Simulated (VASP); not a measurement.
# Si (I4/mmm) in VASP: settings compared, part 6 of 7

VASP 6.6.1.

**82. Equation of state, PBE, 20.62 Å³/atom**

Input file INCAR:

```
SYSTEM = Si
PREC = Accurate
ENCUT = 900
EDIFF = 1E-6
ISMEAR = 0
SIGMA = 0.05
LREAL = .False.
LASPH = .True.
NELM = 100
ALGO = Normal
ISIF = 2
LWAVE = .False.
LCHARG = .False.
GGA = PE
ADDGRID = .False.
```

Input file KPOINTS:

```
regular mesh
0
Gamma
  5 5 5
  0 0 0
```

Input file POSCAR:

```
Si
1.0
   -3.2918516469      3.2918516469      1.9029662953
    3.2918516469     -3.2918516469      1.9029662953
    3.2918516469      3.2918516469     -1.9029662953
Si
4
Direct
    0.8211989400      0.1788010600      0.0000000000
    0.1788010600      0.8211989400      0.0000000000
    0.8211989400      0.8211989400      0.6423978800
    0.1788010600      0.1788010600      0.3576021200
```

Started as:

```
$ cat potpaw_PBE.64/Si/POTCAR > POTCAR
$ mpirun -np 1 vasp_std > vasp.out
```

Run time: 31 s. Hardware: 1 thread of AMD EPYC 9R14 (Zen 4), shared host; peak memory 0.28 GiB.

These settings aren't checked as converged: the numbers below hold their error.

What came out:

```yaml
Free_energy: -21.2244 eV
Pressure: 4.2 GPa
Largest_force: 0.038 eV/Å
Band_gap_on_the_k_mesh: 0.67 eV, indirect (least direct gap 0.81 eV)
```

Caveat: an odd mesh through Γ misses points on the zone boundary, where band edges often lie.

**83. Equation of state, PBE, 21.90 Å³/atom**

INCAR is that of step 82.

KPOINTS is that of step 82.

Input file POSCAR:

```
Si
1.0
   -3.3583716224      3.3583716224      1.9414204193
    3.3583716224     -3.3583716224      1.9414204193
    3.3583716224      3.3583716224     -1.9414204193
Si
4
Direct
    0.8211989400      0.1788010600      0.0000000000
    0.1788010600      0.8211989400      0.0000000000
    0.8211989400      0.8211989400      0.6423978800
    0.1788010600      0.1788010600      0.3576021200
```

Started as:

```
$ cat potpaw_PBE.64/Si/POTCAR > POTCAR
$ mpirun -np 1 vasp_std > vasp.out
```

Wall time 33 s (1 thread of AMD EPYC 9R14 (Zen 4), shared host); peak memory 0.3 GiB.

The run converged, but some of its settings lie outside the range that counts as converged, so its numbers aren't taken as properties of the crystal.

Results:

```
Free energy            : -21.2699 eV
Pressure               : -1.1 GPa
Largest force          : 0.048 eV/Å
Band gap on the k mesh : 0.84 eV, indirect (least direct gap 0.86 eV)
```

Caveat: an odd mesh through Γ misses points on the zone boundary, where band edges often lie.

**84. Equation of state, PBE, 20.62 Å³/atom**

Edit INCAR of step 83 so:

```diff
@@ -2,3 +2,3 @@
 PREC = Accurate
-ENCUT = 900
+ENCUT = 400
 EDIFF = 1E-6
```

Input file KPOINTS:

```
regular mesh
0
Gamma
  8 8 8
  0 0 0
```

Input file POSCAR:

```
Si
1.0
   -3.2918516469      3.2918516469      1.9029662953
    3.2918516469     -3.2918516469      1.9029662953
    3.2918516469      3.2918516469     -1.9029662953
Si
4
Direct
    0.8211989400      0.1788010600      0.0000000000
    0.1788010600      0.8211989400      0.0000000000
    0.8211989400      0.8211989400      0.6423978800
    0.1788010600      0.1788010600      0.3576021200
```

Potentials or basis: VASP PAW PBE potentials, release 64 (Si).

Started as:

```
$ cat potpaw_PBE.64/Si/POTCAR > POTCAR
$ mpirun -np 1 vasp_std > vasp.out
```

It took 30 s on 1 thread of AMD EPYC 9R14 (Zen 4), shared host; peak memory 0.17 GiB.

The run converged, but some of its settings lie outside the range that counts as converged, so its numbers aren't taken as properties of the crystal.

Results:

```
Free energy            : -21.2456 eV
Pressure               : 4.1 GPa
Largest force          : 0.037 eV/Å
Band gap on the k mesh : 0.23 eV, indirect (least direct gap 0.35 eV)
```

**85. Equation of state, PBE, 21.90 Å³/atom**

INCAR is that of step 84.

KPOINTS is that of step 84.

Input file POSCAR:

```
Si
1.0
   -3.3583716224      3.3583716224      1.9414204193
    3.3583716224     -3.3583716224      1.9414204193
    3.3583716224      3.3583716224     -1.9414204193
Si
4
Direct
    0.8211989400      0.1788010600      0.0000000000
    0.1788010600      0.8211989400      0.0000000000
    0.8211989400      0.8211989400      0.6423978800
    0.1788010600      0.1788010600      0.3576021200
```

Started as:

```
$ cat potpaw_PBE.64/Si/POTCAR > POTCAR
$ mpirun -np 1 vasp_std > vasp.out
```

Run time: 30 s. Hardware: 1 thread of AMD EPYC 9R14 (Zen 4), shared host; peak memory 0.17 GiB.

The run converged, but some of its settings lie outside the range that counts as converged, so its numbers aren't taken as properties of the crystal.

What came out:

| Property | Result |
| --- | --- |
| Free energy | -21.2894 eV |
| Pressure | -1.1 GPa |
| Largest force | 0.049 eV/Å |
| Band gap on the k mesh | 0.26 eV, indirect (least direct gap 0.42 eV) |

**86. Equation of state, PBE, 20.62 Å³/atom**

Edit INCAR of step 85 so:

```diff
@@ -2,3 +2,3 @@
 PREC = Accurate
-ENCUT = 400
+ENCUT = 450
 EDIFF = 1E-6
```

KPOINTS is that of step 85.

Input file POSCAR:

```
Si
1.0
   -3.2918516469      3.2918516469      1.9029662953
    3.2918516469     -3.2918516469      1.9029662953
    3.2918516469      3.2918516469     -1.9029662953
Si
4
Direct
    0.8211989400      0.1788010600      0.0000000000
    0.1788010600      0.8211989400      0.0000000000
    0.8211989400      0.8211989400      0.6423978800
    0.1788010600      0.1788010600      0.3576021200
```

Started as:

```
$ cat potpaw_PBE.64/Si/POTCAR > POTCAR
$ mpirun -np 1 vasp_std > vasp.out
```

Run time: 30 s. Hardware: 1 thread of AMD EPYC 9R14 (Zen 4), shared host; peak memory 0.17 GiB.

The run converged, but some of its settings lie outside the range that counts as converged, so its numbers aren't taken as properties of the crystal.

What came out:

```
Free energy            : -21.2461 eV
Pressure               : 4.1 GPa
Largest force          : 0.037 eV/Å
Band gap on the k mesh : 0.23 eV, indirect (least direct gap 0.35 eV)
```

**87. Equation of state, PBE, 21.90 Å³/atom**

INCAR is that of step 86.

KPOINTS is that of step 86.

Input file POSCAR:

```
Si
1.0
   -3.3583716224      3.3583716224      1.9414204193
    3.3583716224     -3.3583716224      1.9414204193
    3.3583716224      3.3583716224     -1.9414204193
Si
4
Direct
    0.8211989400      0.1788010600      0.0000000000
    0.1788010600      0.8211989400      0.0000000000
    0.8211989400      0.8211989400      0.6423978800
    0.1788010600      0.1788010600      0.3576021200
```

Potentials or basis: VASP PAW PBE potentials, release 64 (Si).

Started as:

```
$ cat potpaw_PBE.64/Si/POTCAR > POTCAR
$ mpirun -np 1 vasp_std > vasp.out
```

Wall time 30 s (1 thread of AMD EPYC 9R14 (Zen 4), shared host); peak memory 0.17 GiB.

The run converged, but some of its settings lie outside the range that counts as converged, so its numbers aren't taken as properties of the crystal.

What came out:

| Quantity | Value |
| --- | --- |
| Free energy | -21.2898 eV |
| Pressure | -1.1 GPa |
| Largest force | 0.049 eV/Å |
| Band gap on the k mesh | 0.26 eV, indirect (least direct gap 0.42 eV) |

**88. Equation of state, PBE, 20.62 Å³/atom**

Edit INCAR of step 87 so:

```diff
@@ -4,3 +4,3 @@
 EDIFF = 1E-6
-ISMEAR = 0
+ISMEAR = -5
 SIGMA = 0.05
```

KPOINTS is that of step 87.

Input file POSCAR:

```
Si
1.0
   -3.2918516469      3.2918516469      1.9029662953
    3.2918516469     -3.2918516469      1.9029662953
    3.2918516469      3.2918516469     -1.9029662953
Si
4
Direct
    0.8211989400      0.1788010600      0.0000000000
    0.1788010600      0.8211989400      0.0000000000
    0.8211989400      0.8211989400      0.6423978800
    0.1788010600      0.1788010600      0.3576021200
```

Started as:

```
$ cat potpaw_PBE.64/Si/POTCAR > POTCAR
$ mpirun -np 1 vasp_std > vasp.out
```

Wall time 30 s (1 thread of AMD EPYC 9R14 (Zen 4), shared host); peak memory 0.17 GiB.

These settings aren't checked as converged: the numbers below hold their error.

Results:

- Free energy: -21.2461 eV
- Pressure: 4.1 GPa
- Largest force: 0.037 eV/Å
- Band gap on the k mesh: 0.23 eV, indirect (least direct gap 0.35 eV)

**89. Equation of state, PBE, 21.90 Å³/atom**

INCAR is that of step 88.

KPOINTS is that of step 88.

Input file POSCAR:

```
Si
1.0
   -3.3583716224      3.3583716224      1.9414204193
    3.3583716224     -3.3583716224      1.9414204193
    3.3583716224      3.3583716224     -1.9414204193
Si
4
Direct
    0.8211989400      0.1788010600      0.0000000000
    0.1788010600      0.8211989400      0.0000000000
    0.8211989400      0.8211989400      0.6423978800
    0.1788010600      0.1788010600      0.3576021200
```

Started as:

```
$ cat potpaw_PBE.64/Si/POTCAR > POTCAR
$ mpirun -np 1 vasp_std > vasp.out
```

Run time: 30 s. Hardware: 1 thread of AMD EPYC 9R14 (Zen 4), shared host; peak memory 0.17 GiB.

These settings aren't checked as converged: the numbers below hold their error.

Results:

```yaml
Free_energy: -21.2898 eV
Pressure: -1.1 GPa
Largest_force: 0.049 eV/Å
Band_gap_on_the_k_mesh: 0.26 eV, indirect (least direct gap 0.42 eV)
```

**90. Equation of state, PBE, 20.62 Å³/atom**

Edit INCAR of step 89 so:

```diff
@@ -2,5 +2,5 @@
 PREC = Accurate
-ENCUT = 450
+ENCUT = 550
 EDIFF = 1E-6
-ISMEAR = -5
+ISMEAR = 0
 SIGMA = 0.05
```

KPOINTS is that of step 89.

Input file POSCAR:

```
Si
1.0
   -3.2918516469      3.2918516469      1.9029662953
    3.2918516469     -3.2918516469      1.9029662953
    3.2918516469      3.2918516469     -1.9029662953
Si
4
Direct
    0.8211989400      0.1788010600      0.0000000000
    0.1788010600      0.8211989400      0.0000000000
    0.8211989400      0.8211989400      0.6423978800
    0.1788010600      0.1788010600      0.3576021200
```

Potentials or basis: VASP PAW PBE potentials, release 64 (Si).

Started as:

```
$ cat potpaw_PBE.64/Si/POTCAR > POTCAR
$ mpirun -np 1 vasp_std > vasp.out
```

It took 40 s on 1 thread of AMD EPYC 9R14 (Zen 4), shared host; peak memory 0.21 GiB.

These settings aren't checked as converged: the numbers below hold their error.

What came out:

```yaml
Free_energy: -21.2461 eV
Pressure: 4.1 GPa
Largest_force: 0.037 eV/Å
Band_gap_on_the_k_mesh: 0.23 eV, indirect (least direct gap 0.35 eV)
```

**91. Equation of state, PBE, 21.90 Å³/atom**

INCAR is that of step 90.

KPOINTS is that of step 90.

Input file POSCAR:

```
Si
1.0
   -3.3583716224      3.3583716224      1.9414204193
    3.3583716224     -3.3583716224      1.9414204193
    3.3583716224      3.3583716224     -1.9414204193
Si
4
Direct
    0.8211989400      0.1788010600      0.0000000000
    0.1788010600      0.8211989400      0.0000000000
    0.8211989400      0.8211989400      0.6423978800
    0.1788010600      0.1788010600      0.3576021200
```

Started as:

```
$ cat potpaw_PBE.64/Si/POTCAR > POTCAR
$ mpirun -np 1 vasp_std > vasp.out
```

Wall time 41 s (1 thread of AMD EPYC 9R14 (Zen 4), shared host); peak memory 0.21 GiB.

These settings aren't checked as converged: the numbers below hold their error.

Results:

| Item | Value |
| --- | --- |
| Free energy | -21.2898 eV |
| Pressure | -1.1 GPa |
| Largest force | 0.049 eV/Å |
| Band gap on the k mesh | 0.26 eV, indirect (least direct gap 0.42 eV) |

**92. Equation of state, PBE, 20.62 Å³/atom**

Edit INCAR of step 91 so:

```diff
@@ -1,3 +1,3 @@
 SYSTEM = Si
-PREC = Accurate
+PREC = Low
 ENCUT = 550
```

KPOINTS is that of step 91.

Input file POSCAR:

```
Si
1.0
   -3.2918516469      3.2918516469      1.9029662953
    3.2918516469     -3.2918516469      1.9029662953
    3.2918516469      3.2918516469     -1.9029662953
Si
4
Direct
    0.8211989400      0.1788010600      0.0000000000
    0.1788010600      0.8211989400      0.0000000000
    0.8211989400      0.8211989400      0.6423978800
    0.1788010600      0.1788010600      0.3576021200
```

Started as:

```
$ cat potpaw_PBE.64/Si/POTCAR > POTCAR
$ mpirun -np 1 vasp_std > vasp.out
```

Wall time 20 s (1 thread of AMD EPYC 9R14 (Zen 4), shared host); peak memory 0.12 GiB.

The run converged, but some of its settings lie outside the range that counts as converged, so its numbers aren't taken as properties of the crystal.

Results:

| Property | Result |
| --- | --- |
| Free energy | -21.2460 eV |
| Pressure | 4.1 GPa |
| Largest force | 0.036 eV/Å |
| Band gap on the k mesh | 0.23 eV, indirect (least direct gap 0.35 eV) |

**93. Equation of state, PBE, 21.90 Å³/atom**

INCAR is that of step 92.

KPOINTS is that of step 92.

Input file POSCAR:

```
Si
1.0
   -3.3583716224      3.3583716224      1.9414204193
    3.3583716224     -3.3583716224      1.9414204193
    3.3583716224      3.3583716224     -1.9414204193
Si
4
Direct
    0.8211989400      0.1788010600      0.0000000000
    0.1788010600      0.8211989400      0.0000000000
    0.8211989400      0.8211989400      0.6423978800
    0.1788010600      0.1788010600      0.3576021200
```

Potentials or basis: VASP PAW PBE potentials, release 64 (Si).

Started as:

```
$ cat potpaw_PBE.64/Si/POTCAR > POTCAR
$ mpirun -np 1 vasp_std > vasp.out
```

Wall time 21 s (1 thread of AMD EPYC 9R14 (Zen 4), shared host); peak memory 0.12 GiB.

These settings aren't checked as converged: the numbers below hold their error.

What came out:

| Item | Value |
| --- | --- |
| Free energy | -21.2895 eV |
| Pressure | -1.1 GPa |
| Largest force | 0.050 eV/Å |
| Band gap on the k mesh | 0.26 eV, indirect (least direct gap 0.42 eV) |

**94. Equation of state, PBE, 20.62 Å³/atom**

Edit INCAR of step 93 so:

```diff
@@ -1,3 +1,3 @@
 SYSTEM = Si
-PREC = Low
+PREC = Normal
 ENCUT = 550
```

KPOINTS is that of step 93.

Input file POSCAR:

```
Si
1.0
   -3.2918516469      3.2918516469      1.9029662953
    3.2918516469     -3.2918516469      1.9029662953
    3.2918516469      3.2918516469     -1.9029662953
Si
4
Direct
    0.8211989400      0.1788010600      0.0000000000
    0.1788010600      0.8211989400      0.0000000000
    0.8211989400      0.8211989400      0.6423978800
    0.1788010600      0.1788010600      0.3576021200
```

Started as:

```
$ cat potpaw_PBE.64/Si/POTCAR > POTCAR
$ mpirun -np 1 vasp_std > vasp.out
```

Wall time 21 s (1 thread of AMD EPYC 9R14 (Zen 4), shared host); peak memory 0.16 GiB.

The run converged, but some of its settings lie outside the range that counts as converged, so its numbers aren't taken as properties of the crystal.

Results:

- Free energy: -21.2461 eV
- Pressure: 4.1 GPa
- Largest force: 0.037 eV/Å
- Band gap on the k mesh: 0.23 eV, indirect (least direct gap 0.35 eV)

**95. Equation of state, PBE, 21.90 Å³/atom**

INCAR is that of step 94.

KPOINTS is that of step 94.

Input file POSCAR:

```
Si
1.0
   -3.3583716224      3.3583716224      1.9414204193
    3.3583716224     -3.3583716224      1.9414204193
    3.3583716224      3.3583716224     -1.9414204193
Si
4
Direct
    0.8211989400      0.1788010600      0.0000000000
    0.1788010600      0.8211989400      0.0000000000
    0.8211989400      0.8211989400      0.6423978800
    0.1788010600      0.1788010600      0.3576021200
```

Started as:

```
$ cat potpaw_PBE.64/Si/POTCAR > POTCAR
$ mpirun -np 1 vasp_std > vasp.out
```

Wall time 21 s (1 thread of AMD EPYC 9R14 (Zen 4), shared host); peak memory 0.16 GiB.

The run converged, but some of its settings lie outside the range that counts as converged, so its numbers aren't taken as properties of the crystal.

Results:

```
Free energy            : -21.2898 eV
Pressure               : -1.1 GPa
Largest force          : 0.049 eV/Å
Band gap on the k mesh : 0.26 eV, indirect (least direct gap 0.42 eV)
```

**96. Equation of state, PBE, 20.62 Å³/atom**

Edit INCAR of step 95 so:

```diff
@@ -1,3 +1,3 @@
 SYSTEM = Si
-PREC = Normal
+PREC = Accurate
 ENCUT = 550
@@ -6,3 +6,3 @@
 SIGMA = 0.05
-LREAL = .False.
+LREAL = Auto
 LASPH = .True.
```

KPOINTS is that of step 95.

Input file POSCAR:

```
Si
1.0
   -3.2918516469      3.2918516469      1.9029662953
    3.2918516469     -3.2918516469      1.9029662953
    3.2918516469      3.2918516469     -1.9029662953
Si
4
Direct
    0.8211989400      0.1788010600      0.0000000000
    0.1788010600      0.8211989400      0.0000000000
    0.8211989400      0.8211989400      0.6423978800
    0.1788010600      0.1788010600      0.3576021200
```

Potentials or basis: VASP PAW PBE potentials, release 64 (Si).

Started as:

```
$ cat potpaw_PBE.64/Si/POTCAR > POTCAR
$ mpirun -np 1 vasp_std > vasp.out
```

It took 62 s on 1 thread of AMD EPYC 9R14 (Zen 4), shared host; peak memory 0.2 GiB.

The run converged, but some of its settings lie outside the range that counts as converged, so its numbers aren't taken as properties of the crystal.

What came out:

```
Free energy            : -21.2476 eV
Pressure               : 4.1 GPa
Largest force          : 0.038 eV/Å
Band gap on the k mesh : 0.23 eV, indirect (least direct gap 0.35 eV)
```

**97. Equation of state, PBE, 21.90 Å³/atom**

INCAR is that of step 96.

KPOINTS is that of step 96.

Input file POSCAR:

```
Si
1.0
   -3.3583716224      3.3583716224      1.9414204193
    3.3583716224     -3.3583716224      1.9414204193
    3.3583716224      3.3583716224     -1.9414204193
Si
4
Direct
    0.8211989400      0.1788010600      0.0000000000
    0.1788010600      0.8211989400      0.0000000000
    0.8211989400      0.8211989400      0.6423978800
    0.1788010600      0.1788010600      0.3576021200
```

Started as:

```
$ cat potpaw_PBE.64/Si/POTCAR > POTCAR
$ mpirun -np 1 vasp_std > vasp.out
```

It took 62 s on 1 thread of AMD EPYC 9R14 (Zen 4), shared host; peak memory 0.19 GiB.

The run converged, but some of its settings lie outside the range that counts as converged, so its numbers aren't taken as properties of the crystal.

Results:

```yaml
Free_energy: -21.2912 eV
Pressure: -1.1 GPa
Largest_force: 0.047 eV/Å
Band_gap_on_the_k_mesh: 0.26 eV, indirect (least direct gap 0.42 eV)
```

**98. Equation of state, PBE, 20.62 Å³/atom**

Edit INCAR of step 97 so:

```diff
@@ -3,6 +3,6 @@
 ENCUT = 550
-EDIFF = 1E-6
+EDIFF = 1E-4
 ISMEAR = 0
 SIGMA = 0.05
-LREAL = Auto
+LREAL = .False.
 LASPH = .True.
```

KPOINTS is that of step 97.

Input file POSCAR:

```
Si
1.0
   -3.2918516469      3.2918516469      1.9029662953
    3.2918516469     -3.2918516469      1.9029662953
    3.2918516469      3.2918516469     -1.9029662953
Si
4
Direct
    0.8211989400      0.1788010600      0.0000000000
    0.1788010600      0.8211989400      0.0000000000
    0.8211989400      0.8211989400      0.6423978800
    0.1788010600      0.1788010600      0.3576021200
```

Started as:

```
$ cat potpaw_PBE.64/Si/POTCAR > POTCAR
$ mpirun -np 1 vasp_std > vasp.out
```

Run time: 34 s. Hardware: 1 thread of AMD EPYC 9R14 (Zen 4), shared host; peak memory 0.21 GiB.

The run converged, but some of its settings lie outside the range that counts as converged, so its numbers aren't taken as properties of the crystal.

What came out:

```
Free energy            : -21.2461 eV
Pressure               : 4.2 GPa
Largest force          : 0.037 eV/Å
Band gap on the k mesh : 0.23 eV, indirect (least direct gap 0.35 eV)
```

**99. Equation of state, PBE, 21.90 Å³/atom**

INCAR is that of step 98.

KPOINTS is that of step 98.

Input file POSCAR:

```
Si
1.0
   -3.3583716224      3.3583716224      1.9414204193
    3.3583716224     -3.3583716224      1.9414204193
    3.3583716224      3.3583716224     -1.9414204193
Si
4
Direct
    0.8211989400      0.1788010600      0.0000000000
    0.1788010600      0.8211989400      0.0000000000
    0.8211989400      0.8211989400      0.6423978800
    0.1788010600      0.1788010600      0.3576021200
```

Potentials or basis: VASP PAW PBE potentials, release 64 (Si).

Started as:

```
$ cat potpaw_PBE.64/Si/POTCAR > POTCAR
$ mpirun -np 1 vasp_std > vasp.out
```

Run time: 37 s. Hardware: 1 thread of AMD EPYC 9R14 (Zen 4), shared host; peak memory 0.2 GiB.

The run converged, but some of its settings lie outside the range that counts as converged, so its numbers aren't taken as properties of the crystal.

Results:

```
Free energy            : -21.2898 eV
Pressure               : -1.1 GPa
Largest force          : 0.049 eV/Å
Band gap on the k mesh : 0.26 eV, indirect (least direct gap 0.42 eV)
```

**100. Equation of state, PBE, 20.62 Å³/atom**

Edit INCAR of step 99 so:

```diff
@@ -2,4 +2,4 @@
 PREC = Accurate
-ENCUT = 550
-EDIFF = 1E-4
+ENCUT = 700
+EDIFF = 1E-6
 ISMEAR = 0
```

KPOINTS is that of step 99.

Input file POSCAR:

```
Si
1.0
   -3.2918516469      3.2918516469      1.9029662953
    3.2918516469     -3.2918516469      1.9029662953
    3.2918516469      3.2918516469     -1.9029662953
Si
4
Direct
    0.8211989400      0.1788010600      0.0000000000
    0.1788010600      0.8211989400      0.0000000000
    0.8211989400      0.8211989400      0.6423978800
    0.1788010600      0.1788010600      0.3576021200
```

Started as:

```
$ cat potpaw_PBE.64/Si/POTCAR > POTCAR
$ mpirun -np 1 vasp_std > vasp.out
```

Wall time 71 s (1 thread of AMD EPYC 9R14 (Zen 4), shared host); peak memory 0.29 GiB.

These settings aren't checked as converged: the numbers below hold their error.

What came out:

| Property | Result |
| --- | --- |
| Free energy | -21.2464 eV |
| Pressure | 4.2 GPa |
| Largest force | 0.037 eV/Å |
| Band gap on the k mesh | 0.23 eV, indirect (least direct gap 0.35 eV) |

**101. Equation of state, PBE, 21.90 Å³/atom**

INCAR is that of step 100.

KPOINTS is that of step 100.

Input file POSCAR:

```
Si
1.0
   -3.3583716224      3.3583716224      1.9414204193
    3.3583716224     -3.3583716224      1.9414204193
    3.3583716224      3.3583716224     -1.9414204193
Si
4
Direct
    0.8211989400      0.1788010600      0.0000000000
    0.1788010600      0.8211989400      0.0000000000
    0.8211989400      0.8211989400      0.6423978800
    0.1788010600      0.1788010600      0.3576021200
```

Started as:

```
$ cat potpaw_PBE.64/Si/POTCAR > POTCAR
$ mpirun -np 1 vasp_std > vasp.out
```

Run time: 77 s. Hardware: 1 thread of AMD EPYC 9R14 (Zen 4), shared host; peak memory 0.29 GiB.

These settings aren't checked as converged: the numbers below hold their error.

Results:

| Quantity | Value |
| --- | --- |
| Free energy | -21.2902 eV |
| Pressure | -1.1 GPa |
| Largest force | 0.049 eV/Å |
| Band gap on the k mesh | 0.26 eV, indirect (least direct gap 0.42 eV) |

(Continued in part 7 of 7.)
